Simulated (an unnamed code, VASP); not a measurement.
## SrC2: VASP beside the unnamed code

INCAR

```
PREC     = Accurate       # precision mode
ENCUT    = 520            # plane-wave cutoff, eV
EDIFF    = 1E-6           # SCF threshold, eV
ISMEAR   = 0              # smearing method
SIGMA    = 0.05           # smearing width, eV
LREAL    = F              # projectors in reciprocal space
LASPH    = T              # aspherical terms in the spheres
NELM     = 100            # most SCF steps
ALGO     = Fast           # electronic algorithm
ISIF     = 2              # what is computed and relaxed
LWAVE    = F              # write WAVECAR
LCHARG   = F              # write CHGCAR
GGA      = CA             # functional
NBANDS   = 16             # bands
```

The input KPOINTS:

```
Automatic mesh
0
Gamma
  9 9 9
```

File POSCAR:

```
SrC2
1.0
    2.5173255999      1.4533786128      2.3066623887
   -2.5173255999      1.4533786128      2.3066623887
    0.0000000000     -2.9067572255      2.3066623887
Sr C
1 2
Direct
    0.0000000000      0.0000000000      0.0000000000
    0.5781328745      0.5781328745      0.4233211840
    0.4084420000      0.4084420000      0.4084420000
```

Input for the unnamed code:

```yaml
crystal:
  lattice:
    - [2.5173255999, 1.4533786128, 2.3066623887]
    - [-2.5173255999, 1.4533786128, 2.3066623887]
    - [0.0, -2.9067572255, 2.3066623887]
  atoms:
    - { symbol: Sr, position: [0.0, 0.0, 0.0] }
    - { symbol: C, position: [0.5781328745, 0.5781328745, 0.423321184] }
    - { symbol: C, position: [0.408442, 0.408442, 0.408442] }
basis:
  ecutwfc: 420
kpoints:
  mp_grid: { grid: [9, 9, 9] }
hamiltonian:
  xc: lda
scf:
  occupations: { method: gaussian, width: 0.05 }
output:
  forces: true
  stress: true
  eigenvalues: true
```

Alike in both runs: task single point; functional LDA; k mesh 9 × 9 × 9; occupations gaussian, width 0.05 eV; no spin polarisation.

```csv
,VASP,unnamed code
version,VASP 6.6.1,unnamed code
potentials or method,"VASP PAW LDA potentials, release 64 (Sr_sv, C)","scalar-relativistic, plane waves, PAW"
plane-wave cutoff (eV),520,420
valence electrons in the cell,18,18
```

The unnamed code gave:

- gap on the k mesh at the Fermi level (eV): 1.45
- least direct gap on the mesh (eV): 2.70
- rms of the force components (eV/Å): 32.372

**Question.** Estimate VASP's values.

**Answer.** gap on the k mesh at the Fermi level (eV): 1.47; least direct gap on the mesh (eV): 2.60; rms of the force components (eV/Å): 33.422.

Atom by atom the forces differ by 1.050 eV/Å (rms over components).

Caveats: the standard files for N, O and F lose accuracy on very short bonds; an odd mesh through Γ misses points on the zone boundary, where band edges often lie; forces of over 1 eV/Å show positions far from the minimum, so gaps and moduli don't describe the material at rest.

Time and hardware:

|  | VASP | unnamed code |
| --- | --- | --- |
| wall time | not given | 17 s |
| run on | 1 core | 1 thread |
| processor | Intel Xeon Platinum 8259CL (Skylake/Cascade Lake) | not recorded |
| launch command | `mpirun -np 1 vasp_std > vasp.out` | `dft run input.yaml --threads 1 --pin off --max-ram 1228MiB --backend cpu --events-out ev --progress --plain --runs-dir out` |

Each time is that of a single run on a host shared with other jobs, which can slow it. A time includes anything else that the run computed. The unnamed code was a development build.
